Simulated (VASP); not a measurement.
# TiAg (P4/nmm) in VASP: further runs, part 2 of 2

VASP 6.6.1.

## 4. Relaxation of cell and atoms, r2SCAN, target pressure 8 GPa, at which the enthalpy is minimised

File POSCAR:

```
TiAg
1.0
    2.9038120000      0.0000000000      0.0000000000
    0.0000000000      2.9038120000      0.0000000000
    0.0000000000      0.0000000000      8.1327030000
Ti Ag
2 2
Direct
    0.0000000000      0.5000000000      0.8834880000
    0.5000000000      0.0000000000      0.1165120000
    0.0000000000      0.5000000000      0.3732510000
    0.5000000000      0.0000000000      0.6267490000
```

File INCAR.step1:

```
SYSTEM = TiAg
ALGO     = Normal         ! electronic algorithm
EDIFF    = 1E-4           ! SCF threshold, eV
ENCUT    = 600            ! plane-wave cutoff, eV
GGA      = PE             ! functional
ISMEAR   = 0              ! smearing method
LASPH    = .TRUE.         ! aspherical terms in the spheres
LCHARG   = .FALSE.        ! write CHGCAR
LREAL    = .FALSE.        ! projectors in reciprocal space
LWAVE    = .TRUE.         ! write WAVECAR
NELM     = 100            ! most SCF steps
PREC     = Accurate       ! precision mode
SIGMA    = 0.05           ! smearing width, eV
```

File INCAR.step2:

```
SYSTEM = TiAg
ALGO     = Normal         ! electronic algorithm
EDIFF    = 1E-7           ! SCF threshold, eV
EDIFFG   = -0.01          ! ionic threshold
ENCUT    = 600            ! plane-wave cutoff, eV
IBRION   = 2              ! ionic algorithm
ISIF     = 3              ! what is computed and relaxed
ISMEAR   = 0              ! smearing method
ISTART   = 1            
LASPH    = .TRUE.         ! aspherical terms in the spheres
LCHARG   = .FALSE.        ! write CHGCAR
LMIXTAU  = .TRUE.       
LREAL    = .FALSE.        ! projectors in reciprocal space
LWAVE    = .FALSE.        ! write WAVECAR
METAGGA  = R2SCAN         ! meta-GGA
NELM     = 100            ! most SCF steps
NSW      = 80             ! ionic steps
PREC     = Accurate       ! precision mode
PSTRESS  = 80.0         
SIGMA    = 0.05           ! smearing width, eV
```

File KPOINTS:

```
k-points
0
G
  7 7 3
  0 0 0
```

The run is started by

```sh
$ cat potpaw_PBE.64/Ti_sv/POTCAR potpaw_PBE.64/Ag/POTCAR > POTCAR
$ cp INCAR.step1 INCAR
$ mpirun -np 1 vasp_std > vasp.out
$ cp INCAR.step2 INCAR
$ mpirun -np 1 vasp_std > vasp.out
```

It took 17 min on 1 thread of AMD EPYC 9R45 (Zen 5), shared host; peak memory 0.21 GiB.

The run converged. Its results:

- Free energy: -68.7849 eV
- Relaxed volume: 16.16 Å³/atom
- Relaxed cell: a = 2.838 Å, b = 2.838 Å, c = 8.023 Å, α = 90.00°, β = 90.00°, γ = 90.00°
- Space group after relaxing (to 0.1 Å): P4/nmm (No. 129)
- Energy change on relaxing (the run minimises the enthalpy): +22.9 meV/atom
- Ionic steps: 9
- Pressure after relaxing: 7.9 GPa
- Largest force after relaxing: 0.008 eV/Å
- Band gap on the k mesh: zero (bands 23 and 24 overlap by 1.21 eV)

Forces in eV/Å, atoms in the order of the input:
```
Ti   0.000  0.000  0.000
Ti   0.000  0.000  0.000
Ag   0.000  0.000 -0.008
Ag   0.000  0.000  0.008
```

The path:
| step | energy change (eV) | largest force (eV/Å) | pressure (GPa) | volume (Å³) |
| --- | --- | --- | --- | --- |
| 1 | 0.0000 | 0.1040 | 0.00 | 68.58 |
| 2 | 0.4521 | 0.3020 | 19.94 | 60.43 |
| 3 | 0.0899 | 0.0833 | 7.87 | 64.70 |
| 4 | 0.0936 | 0.0870 | 8.04 | 64.62 |
| 5 | 0.0944 | 0.0114 | 8.07 | 64.59 |
| 6 | 0.0950 | 0.0236 | 8.08 | 64.58 |
| 7 | 0.0915 | 0.0161 | 7.93 | 64.65 |
| 8 | 0.0895 | 0.0119 | 7.83 | 64.69 |
| 9 | 0.0917 | 0.0078 | 7.94 | 64.64 |

Final structure:
```
Ti Ag
1.0
     2.83846    0.00000    0.00000
     0.00000    2.83846    0.00000
     0.00000    0.00000    8.02312
Ti Ag
2 2
Direct
  0.00000 0.50000 0.88335
  0.50000 0.00000 0.11665
  0.00000 0.50000 0.37343
  0.50000 0.00000 0.62657
```

Levels at points of the mesh, in eV from the Fermi level:
```csv
k point,band 19,band 20,band 21,band 22,band 23,band 24,band 25,band 26,band 27
"(0.00, 0.00, 0.00)",-4.20,-3.95,-3.90,-1.67,-1.18,0.22,1.40,1.40,1.69
```

Caveat: the cell is relaxed towards a set pressure, so the run minimises the enthalpy, not the energy; the PAW data sets were made with another functional, which shifts forces and pressure a little.

## 5. Single point, r2SCAN

This run uses another cell than the first one, of 16.12 Å³/atom.

File POSCAR:

```
TiAg
1.0
    2.8353079700      0.0000000000      0.0000000000
    0.0000000000      2.8353079700      0.0000000000
    0.0000000000      0.0000000000      8.0193497903
Ti Ag
2 2
Direct
    0.0000000000      0.5000000000      0.8835143777
    0.5000000000      0.0000000000      0.1164856223
    0.0000000000      0.5000000000      0.3733827158
    0.5000000000      0.0000000000      0.6266172842
```

File INCAR.step1:

```
ALGO     = Normal         # electronic algorithm
EDIFF    = 1E-4           # SCF threshold, eV
ENCUT    = 520            # plane-wave cutoff, eV
GGA      = PE             # functional
ISMEAR   = 0              # smearing method
LASPH    = T              # aspherical terms in the spheres
LCHARG   = F              # write CHGCAR
LREAL    = F              # projectors in reciprocal space
LWAVE    = T              # write WAVECAR
NBANDS   = 31             # bands
NELM     = 60             # most SCF steps
PREC     = Accurate       # precision mode
SIGMA    = 0.05           # smearing width, eV
```

File INCAR.step2:

```
ALGO     = Normal         # electronic algorithm
EDIFF    = 1E-7           # SCF threshold, eV
ENCUT    = 520            # plane-wave cutoff, eV
ISIF     = 2              # what is computed and relaxed
ISMEAR   = 0              # smearing method
ISTART   = 1            
LASPH    = T              # aspherical terms in the spheres
LCHARG   = F              # write CHGCAR
LMIXTAU  = T            
LREAL    = F              # projectors in reciprocal space
LWAVE    = F              # write WAVECAR
METAGGA  = R2SCAN         # meta-GGA
NBANDS   = 31             # bands
NELM     = 60             # most SCF steps
PREC     = Accurate       # precision mode
SIGMA    = 0.05           # smearing width, eV
```

File KPOINTS:

```
k-points
0
Gamma
  7 7 3
```

Potentials or basis: VASP PAW PBE potentials, release 64 (Ti_sv, Ag).

The run is started by

```sh
$ cat potpaw_PBE.64/Ti_sv/POTCAR potpaw_PBE.64/Ag/POTCAR > POTCAR
$ cp INCAR.step1 INCAR
$ mpirun -np 1 vasp_std > vasp.out
$ cp INCAR.step2 INCAR
$ mpirun -np 1 vasp_std > vasp.out
```

OUTCAR:

```text
EDIFF = 1E-7
   ENCUT = 520
   ISIF = 2
   ISMEAR = 0
   ISTART = 1
   LASPH = T
   LREAL = F
   METAGGA = R2SCAN
   NELM = 60
   PREC = Accurate

 ion  position               nearest neighbor table
   1  0.000  0.500  0.884-   2 2.74   2 2.74   2 2.74   2 2.74   4 2.87   4 2.87   4 2.87   4 2.87

   2  0.500  0.000  0.116-   1 2.74   1 2.74   1 2.74   1 2.74   3 2.87   3 2.87   3 2.87   3 2.87

   3  0.000  0.500  0.373-   4 2.85   4 2.85   4 2.85   4 2.85   2 2.87   2 2.87   2 2.87   2 2.87

   4  0.500  0.000  0.627-   3 2.85   3 2.85   3 2.85   3 2.85   1 2.87   1 2.87   1 2.87   1 2.87

  LATTYP: Found a simple tetragonal cell.
 ALAT       =     2.8353079700
 C/A-ratio  =     2.8283875597

  Lattice vectors:

 A1 = (   2.8353079700,   0.0000000000,   0.0000000000)
 A2 = (   0.0000000000,   2.8353079700,   0.0000000000)
 A3 = (   0.0000000000,   0.0000000000,   8.0193497903)

Analysis of symmetry for initial positions (statically):
=====================================================================
 Subroutine PRICEL returns:
 Original cell was already a primitive cell.

 Routine SETGRP: Setting up the symmetry group for a
 simple tetragonal supercell.

 Subroutine GETGRP returns: Found 16 space group operations
 (whereof  8 operations were pure point group operations)
 out of a pool of 16 trial point group operations.

The static configuration has the point symmetry D_2d.
 The point group associated with its full space group is D_4h.

Analysis of symmetry for dynamics (positions and initial velocities):
=====================================================================
 Subroutine PRICEL returns:
 Original cell was already a primitive cell.

 Routine SETGRP: Setting up the symmetry group for a
 simple tetragonal supercell.

 Subroutine GETGRP returns: Found 16 space group operations
 (whereof  8 operations were pure point group operations)
 out of a pool of 16 trial point group operations.

The dynamic configuration has the point symmetry D_2d.
 The point group associated with its full space group is D_4h.

 Subroutine INISYM returns: Found 16 space group operations
 (whereof  8 operations are pure point group operations),
 and found     1 'primitive' translations

----------------------------------------------------------------------------------------

                                     Primitive cell

  volume of cell :      64.4673

  direct lattice vectors                    reciprocal lattice vectors
     2.835307970  0.000000000  0.000000000     0.352695372  0.000000000  0.000000000
     0.000000000  2.835307970  0.000000000     0.000000000  0.352695372  0.000000000
     0.000000000  0.000000000  8.019349790     0.000000000  0.000000000  0.124698389

  length of vectors
     2.835307970  2.835307970  8.019349790     0.352695372  0.352695372  0.124698389

  position of ions in fractional coordinates (direct lattice)
     0.000000000  0.500000000  0.883514378
     0.500000000  0.000000000  0.116485622
     0.000000000  0.500000000  0.373382716
     0.500000000  0.000000000  0.626617284

  ion indices of the primitive-cell ions
   primitive index   ion index
                 1           1
                 2           2
[... 25 lines left out ...]
 ===========================================

 Found     20 irreducible k-points:

 Following reciprocal coordinates:
            Coordinates               Weight
  0.000000  0.000000  0.000000      1.000000
  0.142857  0.000000  0.000000      4.000000
  0.285714  0.000000  0.000000      4.000000
  0.428571  0.000000  0.000000      4.000000
  0.142857  0.142857  0.000000      4.000000
  0.285714  0.142857  0.000000      8.000000
[... 12 lines left out ...]
  0.428571  0.285714  0.333333     16.000000
  0.428571  0.428571  0.333333      8.000000
   k-points           NKPTS =     20   k-points in BZ     NKDIM =     20   number of bands    NBANDS=     31
   number of dos      NEDOS =    301   number of ions     NIONS =      4
   total plane-waves  NPLWV =  34560
   dimension x,y,z NGX =    24 NGY =   24 NGZ =   60
   dimension x,y,z NGXF=    48 NGYF=   48 NGZF=  120
   ions per type =               2   2
   NGX,Y,Z   is equivalent  to a cutoff of  14.07, 14.07, 12.44 a.u.
   NGXF,Y,Z  is equivalent  to a cutoff of  28.14, 28.14, 24.88 a.u.
 SYSTEM =  unknown system
   PREC   = accura    normal or accurate (medium, high low for compatibility)
   ISTART =      1    job   : 0-new  1-cont  2-samecut
   ICHARG =      0    charge: 1-file 2-atom 10-const
   ISPIN  =      1    spin polarized calculation?
   LNONCOLLINEAR =      F non collinear calculations
   LSORBIT =      F    spin-orbit coupling
   LASPH  =      T    aspherical Exc in radial PAW
   ENCUT  =  520.0 eV  38.22 Ry    6.18 a.u.   5.27  5.27 14.91*2*pi/ulx,y,z
   NELM   =     60;   NELMIN=  2; NELMDL=  0     # of ELM steps
   EDIFF  = 0.1E-06   stopping-criterion for ELM
   LREAL  =      F    real-space projection
   EDIFFG = 0.1E-05   stopping-criterion for IOM
   NSW    =      0    number of steps for IOM
   IBRION =     -1    ionic relax: 0-MD 1-quasi-New 2-CG
   NFREE  =      0    steps in history (QN), initial steepest desc. (CG)
   ISIF   =      2    stress and relaxation
   ISYM   =      2    0-nonsym 1-usesym 2-fastsym
   POTIM  = 0.5000    time-step for ionic-motion
   TEBEG  =    0.0;   TEEND  =   0.0 temperature during run
   PSTRESS=    0.0 pullay stress
   NELECT =      46.0000    total number of electrons
   NUPDOWN=      -1.0000    fix difference up-down
   EMIN   =  10.00;   EMAX   =-10.00  energy-range for DOS
   EFERMI =   0.00;   METHOD = LEGACY
   ISMEAR =     0;   SIGMA  =   0.05  broadening in eV -4-tet -1-fermi 0-gaus
   EFERMI_NEDOS =   21; number of points for ismear=-14 and -15
   IALGO  =     38    algorithm
   IMIX   =      4    mixing-type and parameters
     AMIX     =   0.40;   BMIX     =  1.00
     AMIX_MAG =   1.60;   BMIX_MAG =  1.00
  volume/ion in A,a.u.               =      16.12       108.76
  Fermi-wavevector in a.u.,A,eV,Ry     =   1.462899  2.764478 29.117452  2.140072
  Thomas-Fermi vector in A             =   2.579057
   LORBIT       =      0    0 simple, 1 ext, 2 COOP (PROOUT), +10 PAW based schemes
   METAGGA = R2SCAN    functional components
   LHFCALC =     F    Hartree Fock is set to
   AEXX    =    0.0000 exact exchange contribution
   IVDW    =     0    specifies the selected vdW correction
   LEPSILON=     F    determine dielectric tensor
   LRPA    =     F    only Hartree local field effects (RPA)
 non-spin polarized calculation
 Gauss-broadening in eV      SIGMA  =   0.05
  energy-cutoff  :      520.00
  volume of cell :       64.47
 maximum number of plane-waves:      1762
 NGX is ok and might be reduce to    24
   NGX = 11   NGY = 11   NGZ = 29

 number of electron      45.9999995 magnetization

 Free energy of the ion-electron system (eV)
  ---------------------------------------------------
  ext. energy  EPLUGINS =         0.00000000
  ---------------------------------------------------
  free energy    TOTEN  =       -68.77603273 eV

  energy without entropy =      -68.77352046  energy(sigma->0) =      -68.77477659

 E-fermi :   9.3708     XC(G=0): -13.1223

 val. band max:        9.3643934753   @ k =   0.2857   0.2857   0.0000
 cond. band min:       9.4647292876   @ k =   0.2857   0.0000   0.0000
 fundamental gap:      0.1003358123
 Fermi energy:         9.3707910285

 k-point     1 :       0.0000    0.0000    0.0000
  band No.  band energies     occupation
      1     -49.8455      2.00000
      2     -49.6806      2.00000
      3     -25.2326      2.00000
      4     -24.8490      2.00000
      5     -24.8490      2.00000
      6     -24.7402      2.00000
[... 669 lines left out ...]
     30      14.1057      0.00000
     31      14.1072      0.00000

------------------------ aborting loop because EDIFF is reached ----------------------------------------

  FORCE on cell =-STRESS in cart. coord.  units (eV):
  Direction    XX          YY          ZZ          XY          YZ          ZX
  --------------------------------------------------------------------------------------
  -------------------------------------------------------------------------------------
  Total        3.3488525      3.3488525      3.3531838      0.0000000     -0.0000000      0.0000000
  in kB       83.2275222     83.2275222     83.3351663      0.0000000     -0.0000000      0.0000000
  external PRESSURE =      83.2634035 kB  Pullay stress =       0.0000000 kB

 VOLUME and BASIS-vectors are now :
 -----------------------------------------------------------------------------
  energy-cutoff  :      520.00
  volume of cell :       64.47
      direct lattice vectors                 reciprocal lattice vectors
     2.835307970  0.000000000  0.000000000     0.352695372  0.000000000  0.000000000
     0.000000000  2.835307970  0.000000000     0.000000000  0.352695372  0.000000000
     0.000000000  0.000000000  8.019349790     0.000000000  0.000000000  0.124698389

 POSITION                                       TOTAL-FORCE (eV/Angst)
 -----------------------------------------------------------------------------------
      0.00000      1.41765      7.08521         0.000000      0.000000     -0.026837
      1.41765      0.00000      0.93414         0.000000      0.000000      0.026837
      0.00000      1.41765      2.99429         0.000000      0.000000     -0.007865
      1.41765      0.00000      5.02506        -0.000000      0.000000      0.007865
 -----------------------------------------------------------------------------------
    total drift:                                0.000000      0.000000      0.000000

  FREE ENERGIE OF THE ION-ELECTRON SYSTEM (eV)
  ---------------------------------------------------
  free  energy   TOTEN  =       -68.7760327264 eV

  energy  without entropy=      -68.7735204616  energy(sigma->0) =      -68.77477659
```

It took 2.8 min on 1 thread of Intel Xeon 8259CL, shared host; peak memory 0.21 GiB.

What came out:

```yaml
Free_energy: -68.7760 eV
Pressure: 8.3 GPa
Largest_force: 0.027 eV/Å
Band_gap_on_the_k_mesh: zero (bands 23 and 24 overlap by 1.22 eV)
```

Forces on the atoms (eV/Å):
```
Ti   0.000  0.000 -0.027
Ti   0.000  0.000  0.027
Ag   0.000  0.000 -0.008
Ag   0.000  0.000  0.008
```

Caveat: the cell stands under pressure; the PAW data sets were made with another functional, which shifts forces and pressure a little.

## 6. Single point, r2SCAN

This run uses another cell than the first one, of 16.34 Å³/atom.

File POSCAR:

```
TiAg
1.0
    2.8473849442      0.0000000000      0.0000000000
    0.0000000000      2.8473849442      0.0000000000
    0.0000000000      0.0000000000      8.0612625488
Ti Ag
2 2
Direct
    0.0000000000      0.5000000000      0.8838622409
    0.5000000000      0.0000000000      0.1161377591
    0.0000000000      0.5000000000      0.3732549238
    0.5000000000      0.0000000000      0.6267450762
```

File INCAR.step1:

```
PREC = Accurate
ENCUT = 520
ISMEAR = 0
SIGMA = 0.05
LREAL = False
LASPH = True
NELM = 100
NBANDS = 31
GGA = PE
ALGO = Normal
EDIFF = 1E-4
LWAVE = True
LCHARG = False
```

File INCAR.step2:

```
PREC = Accurate
ENCUT = 520
EDIFF = 1E-7
ISMEAR = 0
SIGMA = 0.05
LREAL = False
LASPH = True
NELM = 100
ALGO = Normal
ISIF = 2
LWAVE = False
LCHARG = True
METAGGA = R2SCAN
LMIXTAU = True
LELF = True
LVHAR = True
NBANDS = 31
ISTART = 1
```

File KPOINTS:

```
regular mesh
0
Gamma
  7 7 3
```

Potentials or basis: VASP PAW PBE potentials, release 64 (Ti_sv, Ag).

The run is started by

```sh
$ cat potpaw_PBE.64/Ti_sv/POTCAR potpaw_PBE.64/Ag/POTCAR > POTCAR
$ cp INCAR.step1 INCAR
$ mpirun -np 1 vasp_std > vasp.out
$ cp INCAR.step2 INCAR
$ mpirun -np 1 vasp_std > vasp.out
```

It took 2.9 min on 1 thread of Intel Xeon 8259CL, shared host; peak memory 0.21 GiB.

It converged, with:

| Quantity | Value |
| --- | --- |
| Free energy | -68.8170 eV |
| Pressure | 6.3 GPa |
| Largest force | 0.032 eV/Å |
| Band gap on the k mesh | zero (bands 23 and 24 overlap by 1.20 eV) |

Forces in eV/Å, atoms in the order of the input:
```
Ti   0.000  0.000 -0.032
Ti   0.000  0.000  0.032
Ag   0.000  0.000 -0.007
Ag   0.000  0.000  0.007
```

Levels at points of the mesh, in eV from the Fermi level:
```
           k point  band 21  band 22  band 23  band 24  band 25  band 26
(0.00, 0.00, 0.00)    -3.90    -1.66    -1.19     0.22     1.37     1.37
```

Caveat: the cell stands under pressure; the PAW data sets were made with another functional, which shifts forces and pressure a little.

## 7. Summary

| task | cell | cutoff (eV) | gap on the mesh (eV) | pressure (GPa) | largest force (eV/Å) |
| --- | --- | --- | --- | --- | --- |
| relaxation of cell and atoms | relaxed to 4 GPa from a = 2.904, b = 2.904, c = 8.133 Å, 4 atoms | 600 | none | 4.0 | 0.01 |
| relaxation of cell and atoms | relaxed to 6 GPa from a = 2.904, b = 2.904, c = 8.133 Å, 4 atoms | 600 | none | 6.0 | 0.01 |
| relaxation of cell and atoms | relaxed to 8 GPa from a = 2.904, b = 2.904, c = 8.133 Å, 4 atoms | 600 | none | 7.9 | 0.01 |
| single point | a = 2.835, b = 2.835, c = 8.019 Å, 4 atoms | 520 | none | 8.3 | 0.03 |
| single point | a = 2.847, b = 2.847, c = 8.061 Å, 4 atoms | 520 | none | 6.3 | 0.03 |

Alike in all rows: level r2SCAN; potentials or basis VASP PAW PBE potentials, release 64 (Ti_sv, Ag); no spin polarisation; k mesh 7 × 7 × 3; smearing gaussian 0.05 eV.

Caveats: the PAW data sets were made with another functional, which shifts forces and pressure a little; the cell is relaxed towards a set pressure, so the run minimises the enthalpy, not the energy (at least some runs); the cell stands under pressure (at least some runs).

Total energies depend on the potentials used, so only differences within one code and one set of settings carry meaning.
